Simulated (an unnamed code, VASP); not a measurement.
# SrCd (Pm-3m) in two plane-wave programs

One calculation is typed for both programs; each brings its own data sets. How far apart do they land? The cell is taken from a series of runs on this material, whose earlier steps may have relaxed, scaled, displaced or heated it; both programs get it as it stands.

Calculated with the unnamed code; plane waves, with VASP 6.6.1 beside it; PBEsol.

## (1) The starting structure

The structure is cubic, space group Pm-3m (No. 221). The conventional cell has a = 4.036 Å, b = 4.036 Å, c = 4.036 Å, α = 90.00°, β = 90.00°, γ = 90.00°. Nearest to Sr lie 8 Cd at 3.49 Å. Nearest to Cd lie 8 Sr at 3.49 Å. Farther neighbours are not listed.

Coordinates:

```cif
data_structure
_symmetry_space_group_name_H-M 'P 1'
_symmetry_Int_Tables_number 1
_cell_length_a 4.0356
_cell_length_b 4.0356
_cell_length_c 4.0356
_cell_angle_alpha 90.000
_cell_angle_beta 90.000
_cell_angle_gamma 90.000
_cell_volume 65.73
loop_
_atom_site_label
_atom_site_type_symbol
_atom_site_fract_x
_atom_site_fract_y
_atom_site_fract_z
_atom_site_occupancy
Sr1 Sr 0.50000 0.50000 0.50000 1
Cd2 Cd 0.00000 0.00000 0.00000 1
```

## (2) VASP: relaxation of cell and atoms, PBEsol

The relaxed volume is the usual yardstick between codes: in a stiff, nearly cubic crystal its relative difference is about their pressure difference at one cell divided by the bulk modulus.

Lines of VASP's logs that name or quote its potential files are left out.

The input, INCAR:

```
SYSTEM = SrCd
  PREC = Accurate
  ENCUT = 600
  EDIFF = 1E-7
  ISMEAR = -1
  SIGMA = 0.05
  LREAL = .FALSE.
  LASPH = .TRUE.
  NELM = 100
  ALGO = Normal
  ISIF = 3
  LWAVE = .FALSE.
  LCHARG = .FALSE.
  GGA = PS
  IBRION = 2
  NSW = 80
  EDIFFG = -0.01
```

The input, POSCAR:

```
SrCd
1.0
    4.0356300000      0.0000000000      0.0000000000
    0.0000000000      4.0356300000      0.0000000000
    0.0000000000      0.0000000000      4.0356300000
Sr Cd
1 1
Direct
    0.5000000000      0.5000000000      0.5000000000
    0.0000000000      0.0000000000      0.0000000000
```

The input, KPOINTS:

```
Automatic mesh
0
G
  10 10 10
  0 0 0
```

Potentials, in the order of the species: Sr_sv and Cd (PBE family, release 64).

The run is started by

```bash
$ mpirun -np 1 vasp_std > vasp.out
```

Numbers of over 12 decimals in the logs are rounded to 6 here.

Log:

```text
[banner, memory and clock lines left out]
POSCAR found type information on POSCAR SrCd
 POSCAR found :  2 types and       2 ions
|                                                                             |
|                                                                             |
|     You enforced a specific xc type in the INCAR file but a different       |
|     [... a line on the potential file left out ...]
|     I HOPE YOU KNOW WHAT YOU ARE DOING!                                     |
|                                                                             |

 LDA part: xc-table for (Slater+PW92), standard interpolation
 POSCAR, INCAR and KPOINTS ok, starting setup
 FFT: planning ... GRIDC
 FFT: planning ... GRID_SOFT
 FFT: planning ... GRID
 WAVECAR not read
 entering main loop
N       E                     dE             d eps       ncg     rms          rms(c)
DAV:   1     0.152318459981E+03    0.15232E+03   -0.12202E+04  1680   0.150E+03
DAV:   2     0.399437244181E+01   -0.14832E+03   -0.14535E+03  1806   0.345E+02
DAV:   3    -0.362954339432E+01   -0.76239E+01   -0.75368E+01  2967   0.708E+01
DAV:   4    -0.383637445132E+01   -0.20683E+00   -0.20681E+00  1946   0.685E+00
DAV:   5    -0.383908027098E+01   -0.27058E-02   -0.27058E-02  2577   0.708E-01    0.166E+01
DAV:   6    -0.368888973670E+01    0.15019E+00   -0.59563E-01  1883   0.691E+00    0.867E+00
DAV:   7    -0.368284240110E+01    0.60473E-02   -0.49488E-02  1974   0.184E+00    0.164E+00
DAV:   8    -0.368200143734E+01    0.84096E-03   -0.65431E-03  2505   0.869E-01    0.182E-01
DAV:   9    -0.368199016821E+01    0.11269E-04   -0.42749E-04  2147   0.140E-01    0.360E-02
DAV:  10    -0.368200914489E+01   -0.18977E-04   -0.60519E-05  2656   0.389E-02    0.190E-02
DAV:  11    -0.368201364979E+01   -0.45049E-05   -0.35018E-06  1974   0.141E-02    0.550E-03
DAV:  12    -0.368201377185E+01   -0.12206E-06   -0.25961E-07  1984   0.399E-03    0.327E-03
DAV:  13    -0.368201370478E+01    0.67076E-07   -0.53610E-08  1219   0.158E-03
   1 F= -.36820137E+01 E0= -.36768729E+01  d E =-.368201E+01
       N       E                     dE             d eps       ncg     rms          rms(c)
DAV:   1    -0.390175055355E+01   -0.21974E+00   -0.45573E+00  1680   0.223E+01    0.333E+00
DAV:   2    -0.371563492721E+01    0.18612E+00   -0.73347E-01  1890   0.859E+00    0.118E+00
DAV:   3    -0.369145313717E+01    0.24182E-01   -0.42405E-02  2354   0.159E+00    0.621E-01
DAV:   4    -0.368886084881E+01    0.25923E-02   -0.20145E-02  2771   0.581E-01    0.460E-01
DAV:   5    -0.368983133045E+01   -0.97048E-03   -0.12674E-03  2898   0.201E-01    0.227E-01
DAV:   6    -0.369017139055E+01   -0.34006E-03   -0.11837E-03  2744   0.209E-01    0.354E-02
DAV:   7    -0.369017178686E+01   -0.39631E-06   -0.16273E-05  1890   0.261E-02    0.122E-02
DAV:   8    -0.369017197393E+01   -0.18707E-06   -0.20773E-06  2941   0.946E-03    0.570E-03
DAV:   9    -0.369017199125E+01   -0.17323E-07   -0.76797E-08  1304   0.189E-03
   2 F= -.36901720E+01 E0= -.36850194E+01  d E =-.815829E-02
       N       E                     dE             d eps       ncg     rms          rms(c)
DAV:   1    -0.370892536491E+01   -0.18753E-01   -0.39837E-01  1680   0.667E+00    0.996E-01
DAV:   2    -0.369299561836E+01    0.15930E-01   -0.61029E-02  1932   0.249E+00    0.359E-01
DAV:   3    -0.369077126092E+01    0.22244E-02   -0.38331E-03  2288   0.495E-01    0.207E-01
DAV:   4    -0.369054465678E+01    0.22660E-03   -0.17455E-03  2730   0.174E-01    0.151E-01
DAV:   5    -0.369063589594E+01   -0.91239E-04   -0.12327E-04  2956   0.630E-02    0.724E-02
DAV:   6    -0.369067008826E+01   -0.34192E-04   -0.95580E-05  2765   0.602E-02    0.103E-02
DAV:   7    -0.369066989566E+01    0.19260E-06   -0.14109E-06  1813   0.784E-03    0.338E-03
DAV:   8    -0.369066996489E+01   -0.69225E-07   -0.90827E-08  1260   0.234E-03
   3 F= -.36906700E+01 E0= -.36855316E+01  d E =-.865626E-02
[... lines that VASP prints between these steps are left out, but for these:]
 reached required accuracy - stopping structural energy minimisation
```

OUTCAR, selected parts (step 2):

```text
 ion  position               nearest neighbor table
   1  0.500  0.500  0.500-   2 3.49   2 3.49   2 3.49   2 3.49   2 3.49   2 3.49   2 3.49   2 3.49

   2  0.000  0.000  0.000-   1 3.49   1 3.49   1 3.49   1 3.49   1 3.49   1 3.49   1 3.49   1 3.49

----------------------------------------------------------------------------------------

  volume of cell :      65.7255

  direct lattice vectors                    reciprocal lattice vectors
     4.035630000  0.000000000  0.000000000     0.247792786  0.000000000  0.000000000
     0.000000000  4.035630000  0.000000000     0.000000000  0.247792786  0.000000000
     0.000000000  0.000000000  4.035630000     0.000000000  0.000000000  0.247792786

 Following reciprocal coordinates:
            Coordinates               Weight
  0.000000  0.000000  0.000000      1.000000
  0.100000  0.000000  0.000000      6.000000
  0.200000  0.000000  0.000000      6.000000
  0.300000  0.000000  0.000000      6.000000
  0.400000  0.000000  0.000000      6.000000
  0.500000  0.000000  0.000000      3.000000
  0.100000  0.100000  0.000000     12.000000
  0.200000  0.100000  0.000000     24.000000
  0.300000  0.100000  0.000000     24.000000
  0.400000  0.100000  0.000000     24.000000
  0.500000  0.100000  0.000000     12.000000
  0.200000  0.200000  0.000000     12.000000
  0.300000  0.200000  0.000000     24.000000
  0.400000  0.200000  0.000000     24.000000
  0.500000  0.200000  0.000000     12.000000
  0.300000  0.300000  0.000000     12.000000
  0.400000  0.300000  0.000000     24.000000
  0.500000  0.300000  0.000000     12.000000
  0.400000  0.400000  0.000000     12.000000
  0.500000  0.400000  0.000000     12.000000
  0.500000  0.500000  0.000000      3.000000
  0.100000  0.100000  0.100000      8.000000
  0.200000  0.100000  0.100000     24.000000
  0.300000  0.100000  0.100000     24.000000
 [... further k-points ...]
   k-points           NKPTS =     56   k-points in BZ     NKDIM =     56   number of bands    NBANDS=     15
[...]
15       7.3627      0.00000

 k-point    12 :       0.2000    0.2000    0.0000
  band No.  band energies     occupation
      1     -33.4113      2.00000
      2     -15.4631      2.00000
      3     -15.4504      2.00000
      4     -15.3651      2.00000
      5      -6.3660      2.00000
      6      -6.3077      2.00000
      7      -6.2851      2.00000
      8      -6.2719      2.00000
      9      -6.2506      2.00000
     10      -2.7516      2.00000
     11       2.7875      0.00002
     12       2.9815      0.00000
     13       4.5917      0.00000
     14       5.2932      0.00000
     15       6.9225      0.00000

 k-point    13 :       0.3000    0.2000    0.0000
  band No.  band energies     occupation
      1     -33.4073      2.00000
      2     -15.5310      2.00000
      3     -15.4477      2.00000
      4     -15.3587      2.00000
      5      -6.3543      2.00000
      6      -6.3061      2.00000
      7      -6.2821      2.00000
      8      -6.2584      2.00000
      9      -6.2568      2.00000
     10      -2.2528      2.00000
     11       1.8233      1.99913
     12       3.1717      0.00000
     13       4.5421      0.00000
     14       5.1276      0.00000
     15       6.8267      0.00000

 k-point    14 :       0.4000    0.2000    0.0000
  band No.  band energies     occupation
      1     -33.4040      2.00000
      2     -15.5892      2.00000
      3     -15.4411      2.00000
      4     -15.3535      2.00000
      5      -6.3478      2.00000
      6      -6.3221      2.00000
      7      -6.2899      2.00000
      8      -6.2620      2.00000
      9      -6.2159      2.00000
     10      -1.6520      2.00000
     11       0.8465      2.00000
     12       3.4478      0.00000
     13       4.3522      0.00000
     14       4.9566      0.00000
     15       6.8824      0.00000

 [... further k-points ...]

------------------------ aborting loop because EDIFF is reached ----------------------------------------

  FORCE on cell =-STRESS in cart. coord.  units (eV):
  Direction    XX          YY          ZZ          XY          YZ          ZX
  --------------------------------------------------------------------------------------
  augment    36.03744    36.03744    36.03744     0.00000     0.00000     0.00000
  -------------------------------------------------------------------------------------
  Total       -0.0041857     -0.0041857     -0.0041857     -0.0000000      0.0000000      0.0000000
  in kB       -0.1061808     -0.1061808     -0.1061808     -0.0000000      0.0000000      0.0000000
  external PRESSURE =      -0.1061808 kB  Pullay stress =       0.0000000 kB

 VOLUME and BASIS-vectors are now :
 -----------------------------------------------------------------------------
  energy-cutoff  :      600.00
  volume of cell :       63.16
      direct lattice vectors                 reciprocal lattice vectors
     3.982396564  0.000000000  0.000000000     0.251105078  0.000000000  0.000000000
    -0.000000000  3.982396564  0.000000000    -0.000000000  0.251105078  0.000000000
     0.000000000 -0.000000000  3.982396564    -0.000000000 -0.000000000  0.251105078

 POSITION                                       TOTAL-FORCE (eV/Angst)
 -----------------------------------------------------------------------------------
      1.99120      1.99120      1.99120        -0.000000     -0.000000      0.000000
      0.00000      0.00000      0.00000         0.000000      0.000000      0.000000
 -----------------------------------------------------------------------------------
    total drift:                                0.000000      0.000000     -0.000000

  FREE ENERGIE OF THE ION-ELECTRON SYSTEM (eV)
  ---------------------------------------------------
  free  energy   TOTEN  =        -3.6906699649 eV

  energy  without entropy=       -3.6803932411  energy(sigma->0) =       -3.68553160

 reached required accuracy - stopping structural energy minimisation

[... 10 further parts left out ...]
```

## (3) the unnamed code: relaxation of cell and atoms, PBEsol

The unnamed code runs on its default PAW (the set named soft_2) files.

The same cell, functional, mesh and smearing now go to the unnamed code.

The input, input.yaml:

```yaml
crystal:
  lattice:
    - [4.03563, 0.0, 0.0]
    - [0.0, 4.03563, 0.0]
    - [0.0, 0.0, 4.03563]
  atoms:
    - { symbol: Sr, position: [0.5, 0.5, 0.5] }
    - { symbol: Cd, position: [0.0, 0.0, 0.0] }
basis:
  ecutwfc: 420
  xc_grid: 2
hamiltonian:
  xc: pbesol
kpoints:
  mp_grid: { grid: [10, 10, 10] }
scf:
  occupations: { method: fermi_dirac, width: 0.05 }
  max_iter: 150
output:
  forces: true
  stress: true
relax:
  f_tol: 0.01
  max_steps: 60
  cell: {}
checkpoint:
  write: "../pbesol.run"
  compress: false
  write_wavefunctions: false
  write_every: 100000
```

The run is started by

```bash
$ dft run input.yaml --threads 1 --pin off --max-ram 2355MiB --backend cpu --events-out ev --progress --plain --runs-dir out
```

Log:

```text
Engine: dft, aarch64-unknown-linux-gnu
Pseudopotentials: kind: paw
Pseudopotential: Sr, paw, valence charge 10, recommended cutoff 420 eV (normal), Sr.paw
Pseudopotential: Cd, paw, valence charge 20, recommended cutoff 420 eV (normal), Cd.paw
Functional definition: PBEsol
  exchange = pbesol_x
  correlation = pbesol_c
Crystal: 2 atoms, lattice volume = 65.726 Å³
Basis set: ecut = 420 eV, 1309 PW (Γ), exchange–correlation on 54×54×54 points (8 copies of the dense FFT grid, shifted against one another)
Bands: 19, of which v1, the nominal top of the filled ones, is band 15 counted from 1 (14 counted from 0)
Symmetry: 48 space group operations
Space group: Pm-3m (ITA 221), of the structure as read, at distance tolerance 4.0e-5 Å
k-points: 56 of 1000
Non-local potential: Sr, projectors of the file, l = 0: 3, l = 1: 2, l = 2: 2
Non-local potential: Cd, projectors of the file, l = 0: 3, l = 1: 2, l = 2: 2, l = 3: 1
PAW form: soft (Blöchl's): semilocal exchange-correlation on the pseudo side does not see the compensation charge
PAW frozen core: Sr, regenerated for the run's functional, and the local potential with it (the file was generated under x = pbe(κ = 0.804, μ = 0.219515), c = pbe(β = 0.066725))
PAW frozen core: Cd, regenerated for the run's functional, and the local potential with it (the file was generated under x = pbe(κ = 0.804, μ = 0.219515), c = pbe(β = 0.066725))
PAW one-centre angular grid: Sr, 110 points (default); XC on 64 Gauss nodes
PAW one-centre angular grid: Cd, 590 points (default); XC on 64 Gauss nodes
Initial density: superposition of atomic densities (neutral atoms: chi_scale 0, normalization atom), corrected by the library's trained network
Initial wavefunctions: pseudopotential atomic-orbital guess
Functional: x = pbesol(κ = 0.804, μ = 0.123457), c = pbesol(β = 0.046)
SCF iter   1: F=—  HF=-11676.907943 eV  |F-HF|=—  |Δ(HF+E_count)|=         —  Δρ=2.82e-3  dr2=4.29e-3  ethr=1.77e-3  ⟨swp⟩=6.6  Hψ=5672  notcnv=0
preconditioner: auto → Kerker (q_TF=auto, 2.394 Å⁻¹)  [metal: Δε(μ)=0.041 eV  Ē_g=12.389 eV  σ=0.050 eV  W_gap=0.20  n_scr=18 (ndim 8)  ℏωp=20.5 eV  f_vac=0.000  D(μ)=1.23/eV (n_scr^D=6)]
SCF iter   2: F=—  HF=-11676.908589 eV  |F-HF|=—  |Δ(HF+E_count)|=   6.47e-4  Δρ=9.02e-4  dr2=4.86e-4  ethr=1.43e-5  ⟨swp⟩=3.0  Hψ=2614  notcnv=0
SCF iter   3: F=—  HF=-11676.908471 eV  |F-HF|=—  |Δ(HF+E_count)|=   1.18e-4  Δρ=3.34e-4  dr2=5.42e-5  ethr=1.62e-6  ⟨swp⟩=2.0  Hψ=1398  notcnv=0
SCF iter   4: F=—  HF=-11676.908461 eV  |F-HF|=—  |Δ(HF+E_count)|=   1.03e-5  Δρ=5.70e-5  dr2=2.39e-6  ethr=1.81e-7  ⟨swp⟩=2.0  Hψ=1848  notcnv=0
SCF iter   5: F=—  HF=-11676.908461 eV  |F-HF|=—  |Δ(HF+E_count)|=   2.57e-7  Δρ=2.62e-5  dr2=3.46e-7  ethr=7.98e-9  ⟨swp⟩=3.0  Hψ=2144  notcnv=0
SCF iter   6: F=-11676.908461 eV  HF=-11676.908461 eV  |F-HF|=3.45e-9  |Δ(HF+E_count)|=   2.93e-8  Δρ=3.46e-6  dr2=6.46e-9  ethr=3.33e-10  ⟨swp⟩=5.0  Hψ=3918  notcnv=0
SCF 1 converged in 6 iterations: F = -11676.908461 eV  dr2 = 6.46e-9
  greatest PAW one-centre occupation: 1.000 electrons in one spin orbital (limit 2), on the Cd atom at site 1 (counted from 0), in its partial waves of l = 0
relax step   1: F+E_penalty+E_count = -11676.90846089 eV  Δ(F+E_penalty+E_count) = +0.000e0 eV  max|allowed force component| = 3.944e-30 eV/Å  Δτ_max = 0.0000 Å  P = -1.054 GPa  Ω = 65.726 Å³  (6 SCF iters, dr2 threshold 1.00e-7 eV, accepted)
[...]
relax step   2: F+E_penalty+E_count = -11676.91651228 eV  Δ(F+E_penalty+E_count) = -8.051e-3 eV  max|allowed force component| = 1.676e-30 eV/Å  Δτ_max = 0.0000 Å  P = -0.405 GPa  Ω = 64.011 Å³  energy of the carried Pulay correction = +1.663e-4 eV  (6 SCF iters, dr2 threshold 2.00e-7 eV, accepted)
[...]
relax step   3: F+E_penalty+E_count = -11676.91783537 eV  Δ(F+E_penalty+E_count) = -1.323e-3 eV  max|allowed force component| = 5.259e-31 eV/Å  Δτ_max = 0.0000 Å  P = +0.028 GPa  Ω = 62.987 Å³  energy of the carried Pulay correction = +2.677e-4 eV  (6 SCF iters, dr2 threshold 2.00e-7 eV, accepted)
[...]
relax step   4: F+E_penalty+E_count = -11676.91755875 eV  Δ(F+E_penalty+E_count) = +2.766e-4 eV  max|allowed force component| = 1.315e-30 eV/Å  Δτ_max = 0.0000 Å  P = +0.029 GPa  Ω = 62.987 Å³  stress off target by 2.89e-2 GPa  SCF on the basis re-selected at this cell (its energy is not comparable with the rows above)  (6 SCF iters)
basis re-selected at this cell: Δ(F+E_penalty+E_count) = +2.766e-4 eV, ΔP = +0.000 GPa vs the last step (what re-selecting the basis moved, of the pressure what is left beyond the Pulay correction that the steps carried, after the strain that the cell walked since its last selection, with what the two solves' SCF thresholds leave and, on support functions, any second-order correction that the steps lacked; it is no m [...]
SCF converged after 6 iterations
Free energy (F): -11676.917559 eV
Harris-Foulkes:  -11676.917559 eV  (|F-HF|=0.00e0)
Internal energy: -11676.907275 eV  (E = F + TS)
E sigma→0 (E₀):  -11676.912417 eV
Entropy (-TS):   -0.010283 eV (-5.142 meV/atom)
Fermi energy:    9.279732 eV
--- Per-component energies (eV) ---
  E_band       = -579.284466
  E_kinetic    = 749.413395
  E_local      = -4421.768199  (includes V_loc(G=0)·N_el)
  E_nonlocal   = 237.986334
  E_hartree    = 1907.976663
  E_xc         = -346.852825
  E_vxc        = -382.204786  (∫ρ·V_xc dr)
  E_paw        = -6656.557657  (= ΣΔE_a)
  E_vpaw       = -578.664628  (= ΣTr[D̂ρ^β])
  E_aug_tail   = 0.000011  (compensation charges beyond the density's cutoff)
  E_ewald      = -3147.581304
  E_core_change = 0.476307  (= ΣΔE_core)
  E_smearing   = -0.010283  (= −TS)
  E_closure    = -0.000000  (closes the sum)
  Σ components = -11676.917559   (vs F -11676.917559, Δ=0.00e0)
--- Forces (eV/Å), atoms counted from 1 ---
  atom   1  Sr     0.00000000    -0.00000000     0.00000000
  atom   2  Cd     0.00000000     0.00000000     0.00000000
  max |Σ_I F_I| component: 9.20e-31 eV/Å
--- Stress (GPa, compression-positive) ---
        0.028879      -0.000000      -0.000000
       -0.000000       0.028879      -0.000000
       -0.000000      -0.000000       0.028879
  P = ⅓ Tr σ = 0.0289 GPa (0.289 kbar)
--- Relaxed structure (3 steps of the walk, 3 accepted, 1 SCFs on fresh bases) ---
  F+E_penalty+E_count = -11676.91755875 eV   max|allowed force component| = 1.315e-30 eV/Å   (the final SCF, on the basis selected at the relaxed cell)
  cell:  # Å, volume = 62.9869 Å³
    - [3.978781, 0, 0]
    - [0, 3.978781, 0.0]
    - [0, 0.0, 3.978781]
  atoms:
    - { symbol: Sr, position: [0.5, 0.5, 0.5] }
    - { symbol: Cd, position: [0, 0, 0] }
```

Wall time 11 s (1 thread of Arm Neoverse V2, shared host).

In the SCF lines HF is the Harris–Foulkes energy and dr2 the Hartree energy of the density residual, in eV; the loop may stop once dr2 is under the threshold and the program's other checks hold. Hψ counts applications of the Hamiltonian.

## (4) Differences

Known differences besides the potentials themselves: the data sets hold 30 valence electrons in the unnamed code (on its default PAW (the set named soft_2) files) and 22 in VASP; the cutoff is 420 eV in the unnamed code and 600 eV in VASP; the unnamed code makes its cores anew for this functional, VASP keeps those of its PBE data sets; the unnamed code adds a Pulay correction to the stress that steers its cell, VASP none. Total energies have different zeros and are not compared.

Compared:

```csv
quantity,unnamed code,VASP,difference
volume (Å³),62.99,63.16,-0.27 %
"edge a after relaxation, in the typed setting (Å)",3.979,3.982,-0.09 %
```

## (5) Outcome

* difference in volume (relaxation of cell and atoms, PBEsol): -0.27 %

**Reading.** The difference in volume is -0.27 % (relaxation of cell and atoms, PBEsol), within the 1.2 % picked in this series as the mark of a large difference, as far as the stopping tolerances let one tell. The data sets hold unlike numbers of valence electrons (30 in the unnamed code and 22 in VASP), so part of the differences may come from the potentials. How closely two codes agree says nothing of how well the functional describes the real material.

[Lines on the potential files, build, host, timing and source positions are cut from VASP's logs without a mark.]

[Logs are printed without paths, hosts, clocks, repeated set-up lines and the standing remarks that a program may print on its own settings, such as how far it seeks lower states.]

[Hosts, paths, dates, database ids (printed as entryN), source tags and the programs' standing remarks are cut or masked in the printed files.]

[VASP runs that did not converge can be left out without a line of their own.]
